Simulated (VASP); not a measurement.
Write the native input for VASP 6.6.1 that does the following.

```yaml
Task: relaxation of cell and atoms
Functional: BLYP
Dispersion: D3(BJ)
Potentials_or_basis: VASP PAW PBE potentials, release 64 (La, Te)
Cutoff: 600 eV
k_mesh: 7 × 7 × 7
Occupations: gaussian, width 0.1 eV
Spin: no spin polarisation
Dipole_correction: no
Further_INCAR_settings: ALGO = Normal; EDIFF = 1e-06; IBRION = 2; EDIFFG = -0.01; NSW = 80; ISIF = 3
```

The structure of LaTe lies in POSCAR:

```
LaTe
1.0
    0.0000000000      3.2180000000      3.2180000000
    3.2180000000      0.0000000000      3.2180000000
    3.2180000000      3.2180000000      0.0000000000
La Te
1 1
Direct
    0.0000000000      0.0000000000      0.0000000000
    0.5000000000      0.5000000000      0.5000000000
```

One way to write it, as run:

INCAR

```
SYSTEM = LaTe
PREC = Accurate
ENCUT = 600
EDIFF = 1E-6
ISMEAR = 0
SIGMA = 0.1
LREAL = .FALSE.
LASPH = .TRUE.
NELM = 60
ALGO = Normal
ISIF = 3
LWAVE = .FALSE.
LCHARG = .FALSE.
GGA = B5
ALDAX = 1.0
AGGAX = 1.0
AGGAC = 1.0
ALDAC = 0.0
IVDW = 12
VDW_S6 = 1.0
VDW_S8 = 2.6996
VDW_A1 = 0.4298
VDW_A2 = 4.2359
IBRION = 2
NSW = 80
EDIFFG = -0.01
```

KPOINTS

```
regular mesh
0
G
  7 7 7
  0 0 0
```

Potentials or basis: VASP PAW PBE potentials, release 64 (La, Te).

Run with:

```bash
$ cat potpaw_PBE.64/La/POTCAR potpaw_PBE.64/Te/POTCAR > POTCAR
$ mpirun -np 1 vasp_std > vasp.out
```

Results of the run:

| Item | Value |
| --- | --- |
| Relaxed volume | 33.05 Å³/atom |
| Relaxed cell | a = 4.538 Å, b = 4.538 Å, c = 4.538 Å, α = 60.00°, β = 60.00°, γ = 60.00° |
| Space group after relaxing (to 0.1 Å) | Fm-3m (No. 225) |
| Energy gained by relaxing | 0.4 meV/atom |
| Ionic steps | 3 |
| Pressure after relaxing | 0.0 GPa |
| Band gap on the k mesh | zero (an odd number of electrons rules out a gap without spin polarisation) |
| Dispersion energy per atom | -1.104 eV |

Caveat: the PAW data sets were made with another functional, which shifts forces and pressure a little; spin-orbit coupling is left out, which moves the levels of the heavy elements.

It took 4.2 min on 1 thread of Intel Xeon 8259CL (shared host), peak memory 0.25 GiB.
